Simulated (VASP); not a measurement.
# PbS in VASP: single point with PBE

Aim: the single point of PbS with PBE.

Everything below comes from runs of VASP 6.6.1. Logs are shortened: lines on timing, memory, paths and dates and some standing lists are left out, and cuts for length are marked.

## 1. The structure

The cell holds a slab with vacuum, 4 atoms: a = 11.298 Å, b = 4.250 Å, c = 4.250 Å, α = 89.97°, β = 90.00°, γ = 90.00°.

## 2. Single point, PBE

INCAR reads:

```
ALGO = Normal ; EDIFF = 1E-6
ENCUT = 520 ; GGA = PE
ISIF = 2 ; ISMEAR = 0
LASPH = T ; LCHARG = F
LREAL = F ; LWAVE = F
NBANDS = 28 ; NELM = 60
PREC = Accurate ; SIGMA = 0.01
```

KPOINTS reads:

```
k-points
0
Gamma
  2 5 5
```

POSCAR reads:

```
PbS
1.0
   11.2982770800      0.0000000000      0.0000000000
    0.0000000000      3.0043750300      3.0061807900
    0.0000000000     -3.0043750300      3.0061807900
Pb S
2 2
Direct
    0.6245814000      0.2566380300      0.7566380300
    0.3754186000      0.7566380300      0.2566380300
    0.6136752500      0.7643619700      0.2643619700
    0.3863247500      0.2643619700      0.7643619700
```

Potentials or basis: VASP PAW PBE potentials, release 64 (Pb_d, S).

On the command line:

```sh
> cat potpaw_PBE.64/Pb_d/POTCAR potpaw_PBE.64/S/POTCAR > POTCAR
> mpirun -np 1 vasp_std > vasp.out
```

OUTCAR:

```text
EDIFF = 1E-6
   ENCUT = 520
   GGA = PE
   ISIF = 2
   ISMEAR = 0
   LASPH = T
   LREAL = F
   NELM = 60
   PREC = Accurate

 ion  position               nearest neighbor table
   1  0.625  0.257  0.757-   4 2.69   3 2.96   3 3.01   3 3.01   3 3.06   2 4.12   2 4.12   2 4.12
                             2 4.12
   2  0.375  0.757  0.257-   3 2.69   4 2.96   4 3.01   4 3.01   4 3.06   1 4.12   1 4.12   1 4.12
                             1 4.12
   3  0.614  0.764  0.264-   2 2.69   1 2.96   1 3.01   1 3.01   1 3.06
   4  0.386  0.264  0.764-   1 2.69   2 2.96   2 3.01   2 3.01   2 3.06

  LATTYP: Found a base centered orthorhombic cell.
 ALAT       =     6.0087500600
 B/A-ratio  =     1.0006010435
 C/A-ratio  =     1.8803040511

  Lattice vectors:

 A1 = (   0.0000000000,   3.0043750300,  -3.0061807900)
 A2 = (   0.0000000000,   3.0043750300,   3.0061807900)
 A3 = (  11.2982770800,   0.0000000000,   0.0000000000)

Analysis of symmetry for initial positions (statically):
=====================================================================
 Subroutine PRICEL returns:
 Original cell was already a primitive cell.

 Routine SETGRP: Setting up the symmetry group for a
 base centered orthorhombic supercell.

 Subroutine GETGRP returns: Found  4 space group operations
 (whereof  2 operations were pure point group operations)
 out of a pool of  8 trial point group operations.

The static configuration has the point symmetry C_2 .
 The point group associated with its full space group is C_2v.

Analysis of symmetry for dynamics (positions and initial velocities):
=====================================================================
 Subroutine PRICEL returns:
 Original cell was already a primitive cell.

 Routine SETGRP: Setting up the symmetry group for a
 base centered orthorhombic supercell.

 Subroutine GETGRP returns: Found  4 space group operations
 (whereof  2 operations were pure point group operations)
 out of a pool of  8 trial point group operations.

The dynamic configuration has the point symmetry C_2 .
 The point group associated with its full space group is C_2v.

 Subroutine INISYM returns: Found  4 space group operations
 (whereof  2 operations are pure point group operations),
 and found     1 'primitive' translations

[... 86 lines left out ...]
   LNONCOLLINEAR =      F non collinear calculations
   LSORBIT =      F    spin-orbit coupling
   LASPH  =      T    aspherical Exc in radial PAW
   ENCUT  =  520.0 eV  38.22 Ry    6.18 a.u.  21.01  7.90  7.90*2*pi/ulx,y,z
   NELM   =     60;   NELMIN=  2; NELMDL= -5     # of ELM steps
   EDIFF  = 0.1E-05   stopping-criterion for ELM
   LREAL  =      F    real-space projection
   EDIFFG = 0.1E-04   stopping-criterion for IOM
   NSW    =      0    number of steps for IOM
   IBRION =     -1    ionic relax: 0-MD 1-quasi-New 2-CG
   NFREE  =      0    steps in history (QN), initial steepest desc. (CG)
   ISIF   =      2    stress and relaxation
   ISYM   =      2    0-nonsym 1-usesym 2-fastsym
   POTIM  = 0.5000    time-step for ionic-motion
   TEBEG  =    0.0;   TEEND  =   0.0 temperature during run
   PSTRESS=    0.0 pullay stress
   NELECT =      40.0000    total number of electrons
   NUPDOWN=      -1.0000    fix difference up-down
   EMIN   =  10.00;   EMAX   =-10.00  energy-range for DOS
   EFERMI =   0.00;   METHOD = LEGACY
   ISMEAR =     0;   SIGMA  =   0.01  broadening in eV -4-tet -1-fermi 0-gaus
   EFERMI_NEDOS =   21; number of points for ismear=-14 and -15
   IALGO  =     38    algorithm
   IMIX   =      4    mixing-type and parameters
     AMIX     =   0.40;   BMIX     =  1.00
     AMIX_MAG =   1.60;   BMIX_MAG =  1.00
  volume/ion in A,a.u.               =      51.02       344.31
  Fermi-wavevector in a.u.,A,eV,Ry     =   0.950950  1.797035 12.303828  0.904306
  Thomas-Fermi vector in A             =   2.079375
   LORBIT       =      0    0 simple, 1 ext, 2 COOP (PROOUT), +10 PAW based schemes
   GGA     = PE    functional components
   LHFCALC =     F    Hartree Fock is set to
   AEXX    =    0.0000 exact exchange contribution
   IVDW    =     0    specifies the selected vdW correction
   LEPSILON=     F    determine dielectric tensor
   LRPA    =     F    only Hartree local field effects (RPA)
 non-spin polarized calculation
 Gauss-broadening in eV      SIGMA  =   0.01
  energy-cutoff  :      520.00
  volume of cell :      204.09
 maximum number of plane-waves:      5518
   NGX = 43   NGY = 15   NGZ = 15

 number of electron      39.9999997 magnetization

 Free energy of the ion-electron system (eV)
  ---------------------------------------------------
  ext. energy  EPLUGINS =         0.00000000
  ---------------------------------------------------
  free energy    TOTEN  =       -17.30181056 eV

  energy without entropy =      -17.30181056  energy(sigma->0) =      -17.30181056

 E-fermi :   0.4366     XC(G=0):  -5.8606

 val. band max:        0.3882147694   @ k =   0.5000   0.4000  -0.0000
 cond. band min:       2.1123992769   @ k =   0.5000   0.4000  -0.0000
 fundamental gap:      1.7241845075
 Fermi energy:         0.4365877455

 k-point     1 :       0.0000    0.0000    0.0000
  band No.  band energies     occupation
      1     -15.9332      2.00000
      2     -15.8419      2.00000
      3     -15.8247      2.00000
      4     -15.8159      2.00000
      5     -15.8036      2.00000
      6     -15.8003      2.00000
[... 547 lines left out ...]
     27       6.4466      0.00000
     28       6.5705      0.00000

------------------------ aborting loop because EDIFF is reached ----------------------------------------

  FORCE on cell =-STRESS in cart. coord.  units (eV):
  Direction    XX          YY          ZZ          XY          YZ          ZX
  --------------------------------------------------------------------------------------
  -------------------------------------------------------------------------------------
  Total       -0.0274503     -0.0828196     -0.0787431      0.0000000      0.0000000      0.0000000
  in kB       -0.2154997     -0.6501781     -0.6181752      0.0000000      0.0000000      0.0000000
  external PRESSURE =      -0.4946176 kB  Pullay stress =       0.0000000 kB

 VOLUME and BASIS-vectors are now :
 -----------------------------------------------------------------------------
  energy-cutoff  :      520.00
  volume of cell :      204.09
      direct lattice vectors                 reciprocal lattice vectors
    11.298277080  0.000000000  0.000000000     0.088509070  0.000000000  0.000000000
     0.000000000  3.004375030  3.006180790     0.000000000  0.166423963  0.166323995
     0.000000000 -3.004375030  3.006180790     0.000000000 -0.166423963  0.166323995

 POSITION                                       TOTAL-FORCE (eV/Angst)
 -----------------------------------------------------------------------------------
      7.05669     -1.50219      3.04609        -0.005686      0.000000      0.003674
      4.24158      1.50219      3.04609         0.005686      0.000000      0.003674
      6.93347      1.50219      3.09253         0.014397      0.000000     -0.003674
      4.36480     -1.50219      3.09253        -0.014397      0.000000     -0.003674
 -----------------------------------------------------------------------------------
    total drift:                                0.000000     -0.000002     -0.000622

  FREE ENERGIE OF THE ION-ELECTRON SYSTEM (eV)
  ---------------------------------------------------
  free  energy   TOTEN  =       -17.3018105568 eV

  energy  without entropy=      -17.3018105568  energy(sigma->0) =      -17.30181056
```

OSZICAR:

```text
N       E                     dE             d eps       ncg     rms          rms(c)
DAV:   1     0.403553389051E+03    0.40355E+03   -0.17627E+04  1032   0.128E+03
DAV:   2     0.333796401376E+02   -0.37017E+03   -0.36008E+03  1056   0.348E+02
DAV:   3    -0.160540064557E+02   -0.49434E+02   -0.48596E+02  1328   0.149E+02
DAV:   4    -0.184715895266E+02   -0.24176E+01   -0.24042E+01  1188   0.397E+01
DAV:   5    -0.185761698197E+02   -0.10458E+00   -0.10455E+00  1312   0.829E+00    0.663E+00
DAV:   6    -0.173435713013E+02    0.12326E+01   -0.30386E+00  1404   0.104E+01    0.421E+00
DAV:   7    -0.173276435001E+02    0.15928E-01   -0.58948E-01  1120   0.310E+00    0.265E+00
DAV:   8    -0.173090650619E+02    0.18578E-01   -0.11292E-01  1364   0.259E+00    0.110E+00
DAV:   9    -0.173032733912E+02    0.57917E-02   -0.26758E-02  1340   0.127E+00    0.239E-01
DAV:  10    -0.172991763627E+02    0.40970E-02   -0.50548E-03  1200   0.288E-01    0.119E-01
DAV:  11    -0.172985632583E+02    0.61310E-03   -0.33490E-03  1140   0.228E-01    0.115E-01
DAV:  12    -0.173010425236E+02   -0.24793E-02   -0.10129E-03  1192   0.167E-01    0.132E-01
DAV:  13    -0.173015592419E+02   -0.51672E-03   -0.39107E-04  1076   0.147E-01    0.371E-02
DAV:  14    -0.173017606777E+02   -0.20144E-03   -0.76089E-05  1048   0.511E-02    0.261E-02
DAV:  15    -0.173018081771E+02   -0.47499E-04   -0.22761E-05   892   0.275E-02    0.781E-03
DAV:  16    -0.173018098526E+02   -0.16755E-05   -0.38371E-06  1068   0.111E-02    0.465E-03
DAV:  17    -0.173018105568E+02   -0.70422E-06   -0.51483E-07   812   0.548E-03
   1 F= -.17301811E+02 E0= -.17301811E+02  d E =-.466312E-13
```

It took 70 s on 1 thread of AMD EPYC 9R45 (Zen 5), shared host; peak memory 0.29 GiB.

Results:

- Free energy: -17.3018 eV
- Largest force: 0.015 eV/Å
- Band gap on the k mesh: 1.72 eV, direct

Forces on the atoms (eV/Å):
```
Pb  -0.006  0.000  0.004
Pb   0.006  0.000  0.004
S    0.014  0.000 -0.004
S   -0.014  0.000 -0.004
```

Levels at points of the mesh, in eV from the valence-band top:
| k point | band 18 | band 19 | band 20 | band 21 | band 22 | band 23 |
| --- | --- | --- | --- | --- | --- | --- |
| (0.00, 0.00, 0.00) | -1.43 | -1.43 | -0.35 | 2.11 | 3.63 | 4.87 |
| (0.50, 0.00, 0.00) | -1.43 | -1.43 | -0.35 | 1.92 | 4.54 | 4.87 |

Caveat: spin-orbit coupling is left out, which as a rule narrows the gap of such compounds by several tenths of an eV.
